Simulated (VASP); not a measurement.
# YbSn (P4/mmm) in VASP: single point with r2SCAN

Aim: the single point of YbSn with r2SCAN.

Everything below comes from runs of VASP 6.6.1. Logs are shortened: lines on timing, memory, paths and dates and some standing lists are left out, and cuts for length are marked.

## Step 1: Starting point

It takes space group P4/mmm (No. 123, tetragonal). Conventional cell: a = 3.539 Å, b = 3.539 Å, c = 4.440 Å, α = 90.00°, β = 90.00°, γ = 90.00°. Around Sn (site symmetry 4/mmm) lie 8 Yb at 3.35 Å and 4 Sn at 3.54 Å. Yb (site symmetry 4/mmm) is surrounded by 8 Sn at 3.35 Å and 4 Yb at 3.54 Å.

## Step 2: Single point, r2SCAN, collinear spin, zero start

POSCAR

```
YbSn
1.0
    5.0048193200      0.0000000000      0.0000000000
    0.0000000000      5.0048193200      0.0000000000
    0.0000000000      0.0000000000      4.4397590700
Sn Yb
2 2
Direct
    0.0000000000      0.0000000000      0.0000000000
    0.5000000000      0.5000000000      0.0000000000
    0.0000000000      0.5000000000      0.5000000000
    0.5000000000      0.0000000000      0.5000000000
```

INCAR.step1

```
ALGO     = Normal         # electronic algorithm
EDIFF    = 1E-4           # SCF threshold, eV
ENCUT    = 520            # plane-wave cutoff, eV
GGA      = PE             # functional
ISMEAR   = -1             # smearing method
ISPIN    = 2              # spin polarisation
LASPH    = True           # aspherical terms in the spheres
LCHARG   = False          # write CHGCAR
LMAXMIX  = 6              # l up to which the mixer works
LREAL    = False          # projectors in reciprocal space
LWAVE    = True           # write WAVECAR
MAGMOM   = 0 0 0 0        # initial moments
NBANDS   = 50             # bands
NELM     = 150            # most SCF steps
PREC     = Accurate       # precision mode
SIGMA    = 0.0394         # smearing width, eV
```

INCAR.step2

```
ALGO     = Normal         # electronic algorithm
EDIFF    = 1E-6           # SCF threshold, eV
ENCUT    = 520            # plane-wave cutoff, eV
ISIF     = 2              # what is computed and relaxed
ISMEAR   = -1             # smearing method
ISPIN    = 2              # spin polarisation
ISTART   = 1            
LASPH    = True           # aspherical terms in the spheres
LCHARG   = False          # write CHGCAR
LMAXMIX  = 6              # l up to which the mixer works
LMIXTAU  = True         
LORBIT   = 11             # projections on sites
LREAL    = False          # projectors in reciprocal space
LWAVE    = False          # write WAVECAR
MAGMOM   = 0 0 0 0        # initial moments
METAGGA  = R2SCAN         # meta-GGA
NBANDS   = 50             # bands
NELM     = 150            # most SCF steps
PREC     = Accurate       # precision mode
SIGMA    = 0.0394         # smearing width, eV
```

KPOINTS

```
k-points
0
Gamma
  5 5 5
```

Potentials or basis: VASP PAW PBE potentials, release 64 (Sn_d, Yb).

Launch:

```console
> cat potpaw_PBE.64/Sn_d/POTCAR potpaw_PBE.64/Yb/POTCAR > POTCAR
> cp INCAR.step1 INCAR
> mpirun -np 1 vasp_std > vasp.out
> cp INCAR.step2 INCAR
> mpirun -np 1 vasp_std > vasp.out
```

OUTCAR:

```text
EDIFF = 1E-6
   ENCUT = 520
   ISIF = 2
   ISMEAR = -1
   ISPIN = 2
   ISTART = 1
   LASPH = True
   LORBIT = 11
   LREAL = False
   METAGGA = R2SCAN
   NELM = 150
   PREC = Accurate

 ion  position               nearest neighbor table
   1  0.000  0.000  0.000-   3 3.35   4 3.35   3 3.35   4 3.35   3 3.35   3 3.35   4 3.35   4 3.35
                             2 3.54   2 3.54   2 3.54   2 3.54
   2  0.500  0.500  0.000-   3 3.35   4 3.35   3 3.35   4 3.35   4 3.35   4 3.35   3 3.35   3 3.35
                             1 3.54   1 3.54   1 3.54   1 3.54
   3  0.000  0.500  0.500-   1 3.35   2 3.35   1 3.35   2 3.35   1 3.35   1 3.35   2 3.35   2 3.35
                             4 3.54   4 3.54   4 3.54   4 3.54
   4  0.500  0.000  0.500-   1 3.35   2 3.35   1 3.35   2 3.35   2 3.35   2 3.35   1 3.35   1 3.35
                             3 3.54   3 3.54   3 3.54   3 3.54
[... 7 lines left out ...]
 A1 = (   5.0048193200,   0.0000000000,   0.0000000000)
 A2 = (   0.0000000000,   5.0048193200,   0.0000000000)
 A3 = (   0.0000000000,   0.0000000000,   4.4397590700)

Analysis of symmetry for initial positions (statically):
=====================================================================
 Subroutine PRICEL returns following result:

  LATTYP: Found a simple tetragonal cell.
 ALAT       =     3.5389416798
 C/A-ratio  =     1.2545442880
[... 12 lines left out ...]
 Subroutine GETGRP returns: Found 16 space group operations
 (whereof 16 operations were pure point group operations)
 out of a pool of 16 trial point group operations.

The static configuration has the point symmetry D_4h.

Analysis of symmetry for dynamics (positions and initial velocities):
=====================================================================
 Subroutine PRICEL returns following result:

  LATTYP: Found a simple tetragonal cell.
 ALAT       =     3.5389416798
 C/A-ratio  =     1.2545442880
[... 12 lines left out ...]
 Subroutine GETGRP returns: Found 16 space group operations
 (whereof 16 operations were pure point group operations)
 out of a pool of 16 trial point group operations.

The dynamic configuration has the point symmetry D_4h.

Analysis of structural, dynamic, and magnetic symmetry:
=====================================================================
 Subroutine PRICEL returns following result:

  LATTYP: Found a simple tetragonal cell.
 ALAT       =     3.5389416798
 C/A-ratio  =     1.2545442880
[... 12 lines left out ...]
 Subroutine GETGRP returns: Found 16 space group operations
 (whereof 16 operations were pure point group operations)
 out of a pool of 16 trial point group operations.

The overall configuration has the point symmetry D_4h.

 Subroutine INISYM returns: Found 16 space group operations
 (whereof 16 operations are pure point group operations),
 and found     2 'primitive' translations

----------------------------------------------------------------------------------------

                                     Primitive cell

  volume of cell :      55.6040

  direct lattice vectors                    reciprocal lattice vectors
     2.502409660 -2.502409660  0.000000000     0.199807413 -0.199807413  0.000000000
     2.502409660  2.502409660  0.000000000     0.199807413  0.199807413  0.000000000
     0.000000000  0.000000000  4.439759070     0.000000000  0.000000000  0.225237447

  length of vectors
     3.538941680  3.538941680  4.439759070     0.282570353  0.282570353  0.225237447

  position of ions in fractional coordinates (direct lattice)
     0.000000000  0.000000000  0.000000000
     0.500000000  0.500000000  0.500000000

  ion indices of the primitive-cell ions
   primitive index   ion index
                 1           1
                 2           3

----------------------------------------------------------------------------------------

 KPOINTS: k-points

Automatic generation of k-mesh.
 Grid dimensions read from file:
 generate k-points for:    5    5    5

 Generating k-lattice:

  Cartesian coordinates                     Fractional coordinates (reciprocal lattice)
     0.039961483  0.000000000  0.000000000     0.200000000  0.000000000  0.000000000
     0.000000000  0.039961483  0.000000000     0.000000000  0.200000000  0.000000000
     0.000000000  0.000000000  0.045047489     0.000000000  0.000000000  0.200000000

  Length of vectors
     0.039961483  0.039961483  0.045047489

  Shift w.r.t. Gamma in fractional coordinates (k-lattice)
     0.000000000  0.000000000  0.000000000

 Subroutine IBZKPT returns following result:
 ===========================================

 Found     18 irreducible k-points:

 Following reciprocal coordinates:
            Coordinates               Weight
  0.000000  0.000000  0.000000      1.000000
  0.200000  0.000000  0.000000      4.000000
  0.400000  0.000000  0.000000      4.000000
  0.200000  0.200000  0.000000      4.000000
  0.400000  0.200000  0.000000      8.000000
  0.400000  0.400000  0.000000      4.000000
[... 10 lines left out ...]
  0.400000  0.200000  0.400000     16.000000
  0.400000  0.400000  0.400000      8.000000
   k-points           NKPTS =     18   k-points in BZ     NKDIM =     18   number of bands    NBANDS=     50
   number of dos      NEDOS =    301   number of ions     NIONS =      4
   total plane-waves  NPLWV =  57600
   dimension x,y,z NGX =    40 NGY =   40 NGZ =   36
   dimension x,y,z NGXF=    80 NGYF=   80 NGZF=   72
   ions per type =               2   2
   NGX,Y,Z   is equivalent  to a cutoff of  13.29, 13.29, 13.48 a.u.
   NGXF,Y,Z  is equivalent  to a cutoff of  26.57, 26.57, 26.96 a.u.
 SYSTEM =  unknown system
   PREC   = accura    normal or accurate (medium, high low for compatibility)
   ISTART =      1    job   : 0-new  1-cont  2-samecut
   ICHARG =      0    charge: 1-file 2-atom 10-const
   ISPIN  =      2    spin polarized calculation?
   LNONCOLLINEAR =      F non collinear calculations
   LSORBIT =      F    spin-orbit coupling
   LASPH  =      T    aspherical Exc in radial PAW
   ENCUT  =  520.0 eV  38.22 Ry    6.18 a.u.   9.31  9.31  8.26*2*pi/ulx,y,z
   NELM   =    150;   NELMIN=  2; NELMDL=  0     # of ELM steps
   EDIFF  = 0.1E-05   stopping-criterion for ELM
   LREAL  =      F    real-space projection
   EDIFFG = 0.1E-04   stopping-criterion for IOM
   NSW    =      0    number of steps for IOM
   IBRION =     -1    ionic relax: 0-MD 1-quasi-New 2-CG
   NFREE  =      0    steps in history (QN), initial steepest desc. (CG)
   ISIF   =      2    stress and relaxation
   ISYM   =      2    0-nonsym 1-usesym 2-fastsym
   POTIM  = 0.5000    time-step for ionic-motion
   TEBEG  =    0.0;   TEEND  =   0.0 temperature during run
   PSTRESS=    0.0 pullay stress
   NELECT =      76.0000    total number of electrons
   NUPDOWN=      -1.0000    fix difference up-down
   EMIN   =  10.00;   EMAX   =-10.00  energy-range for DOS
   EFERMI =   0.00;   METHOD = LEGACY
   ISMEAR =    -1;   SIGMA  =   0.04  broadening in eV -4-tet -1-fermi 0-gaus
   EFERMI_NEDOS =   21; number of points for ismear=-14 and -15
   IALGO  =     38    algorithm
   IMIX   =      4    mixing-type and parameters
     AMIX     =   0.40;   BMIX     =  1.00
     AMIX_MAG =   1.60;   BMIX_MAG =  1.00
  volume/ion in A,a.u.               =      27.80       187.62
  Fermi-wavevector in a.u.,A,eV,Ry     =   1.442007  2.724998 28.291729  2.079383
  Thomas-Fermi vector in A             =   2.560575
   LORBIT       =     11    0 simple, 1 ext, 2 COOP (PROOUT), +10 PAW based schemes
   METAGGA = R2SCAN    functional components
   LHFCALC =     F    Hartree Fock is set to
   AEXX    =    0.0000 exact exchange contribution
   IVDW    =     0    specifies the selected vdW correction
   LEPSILON=     F    determine dielectric tensor
   LRPA    =     F    only Hartree local field effects (RPA)
 spin polarized calculation
  energy-cutoff  :      520.00
  volume of cell :      111.21
 maximum number of plane-waves:      3037
 NGX is ok and might be reduce to    40
   NGX = 19   NGY = 19   NGZ = 17

 number of electron      76.0000000 magnetization       0.0000001

 number of electron      76.0000000 magnetization      -0.0000003

 Free energy of the ion-electron system (eV)
  ---------------------------------------------------
  ext. energy  EPLUGINS =         0.00000000
  ---------------------------------------------------
  free energy    TOTEN  =      -123.39758272 eV

  energy without entropy =     -123.37948787  energy(sigma->0) =     -123.38853529

 E-fermi :   5.1085     XC(G=0): -11.2113

 val. band max:        5.0715475321   @ k =   0.2000   0.0000   0.0000
 cond. band min:       5.1187336847   @ k =   0.2000   0.0000   0.0000
 fundamental gap:      0.0471861526
 Fermi energy:         5.1084899179

 spin component 1

 k-point     1 :       0.0000    0.0000    0.0000
  band No.  band energies     occupation
      1     -48.2614      1.00000
      2     -48.2403      1.00000
      3     -20.1341      1.00000
      4     -20.1341      1.00000
      5     -19.9645      1.00000
      6     -19.8983      1.00000
[... 943 lines left out ...]
     49      11.3941      0.00000
     50      11.6817      0.00000
 Fermi energy:         5.1084899179

 spin component 2

 k-point     1 :       0.0000    0.0000    0.0000
  band No.  band energies     occupation
      1     -48.2614      1.00000
      2     -48.2403      1.00000
      3     -20.1341      1.00000
      4     -20.1341      1.00000
      5     -19.9645      1.00000
      6     -19.8983      1.00000
[... 943 lines left out ...]
     49      11.3941      0.00000
     50      11.6817      0.00000

------------------------ aborting loop because EDIFF is reached ----------------------------------------

  FORCE on cell =-STRESS in cart. coord.  units (eV):
  Direction    XX          YY          ZZ          XY          YZ          ZX
  --------------------------------------------------------------------------------------
  -------------------------------------------------------------------------------------
  Total       -1.3528844     -1.3528844     -1.4058255      0.0000000      0.0000000      0.0000000
  in kB      -19.4910417    -19.4910417    -20.2537664      0.0000000      0.0000000      0.0000000
  external PRESSURE =     -19.7452833 kB  Pullay stress =       0.0000000 kB

 VOLUME and BASIS-vectors are now :
 -----------------------------------------------------------------------------
  energy-cutoff  :      520.00
  volume of cell :      111.21
      direct lattice vectors                 reciprocal lattice vectors
     5.004819320  0.000000000  0.000000000     0.199807413  0.000000000  0.000000000
     0.000000000  5.004819320  0.000000000     0.000000000  0.199807413  0.000000000
     0.000000000  0.000000000  4.439759070     0.000000000  0.000000000  0.225237447

 POSITION                                       TOTAL-FORCE (eV/Angst)
 -----------------------------------------------------------------------------------
      0.00000      0.00000      0.00000        -0.000000      0.000000      0.000000
      2.50241      2.50241      0.00000        -0.000000     -0.000000     -0.000000
      0.00000      2.50241      2.21988         0.000000     -0.000000     -0.000000
      2.50241      0.00000      2.21988         0.000000      0.000000      0.000000
 -----------------------------------------------------------------------------------
    total drift:                               -0.000000     -0.000000     -0.000000

  FREE ENERGIE OF THE ION-ELECTRON SYSTEM (eV)
  ---------------------------------------------------
  free  energy   TOTEN  =      -123.3975827173 eV

  energy  without entropy=     -123.3794878694  energy(sigma->0) =     -123.38853529

 total charge

# of ion       s       p       d       f       tot
--------------------------------------------------
    1        1.147   1.240   9.940   0.000  12.327
    2        1.147   1.240   9.940   0.000  12.327
    3        2.128   5.968   0.298  13.601  21.994
    4        2.128   5.968   0.298  13.601  21.994
--------------------------------------------------
tot          6.548  14.415  20.477  27.202  68.642

 magnetization (x)

# of ion       s       p       d       f       tot
--------------------------------------------------
    1        0.000   0.000   0.000   0.000   0.000
    2        0.000   0.000   0.000   0.000   0.000
    3        0.000   0.000   0.000  -0.000  -0.000
    4        0.000   0.000   0.000  -0.000  -0.000
--------------------------------------------------
tot          0.000   0.000   0.000  -0.000  -0.000
```

Run time: 16 min. Hardware: 1 thread of Intel Xeon 6975P-C (Granite Rapids), shared host; peak memory 0.41 GiB.

What came out:

```yaml
Free_energy: -123.3976 eV
Pressure: -2.0 GPa
Band_gap_on_the_k_mesh: none (metal or under the smearing width)
Net_moment: 0.00 μB per cell
Valence_electrons_inside_the_program's_atomic_spheres: Sn 12.33; Yb 21.99
```

Stress tensor (GPa, compression positive):
```
-1.95  0.00  0.00
 0.00 -1.95  0.00
 0.00  0.00 -2.03
```

Levels at points of the mesh, in eV from the Fermi level:
Spin up:
```
           k point  band 34  band 35  band 36  band 37  band 38  band 39  band 40  band 41  band 42  band 43
(0.00, 0.00, 0.00)    -0.35    -0.35    -0.33    -0.28     0.02     0.63     0.92     2.15     2.15     2.54
```
Spin down:
```
           k point  band 35  band 36  band 37  band 38  band 39  band 40  band 41  band 42
(0.00, 0.00, 0.00)    -0.35    -0.33    -0.28     0.02     0.63     0.92     2.15     2.15
```

Caveat: the PAW data sets were made with another functional, which shifts forces and pressure a little; spin-orbit coupling is left out, which moves the levels of the heavy elements; without U or exact exchange the f levels are misplaced, which can shift volumes. The state reached can hang on the start; a lower one may exist.
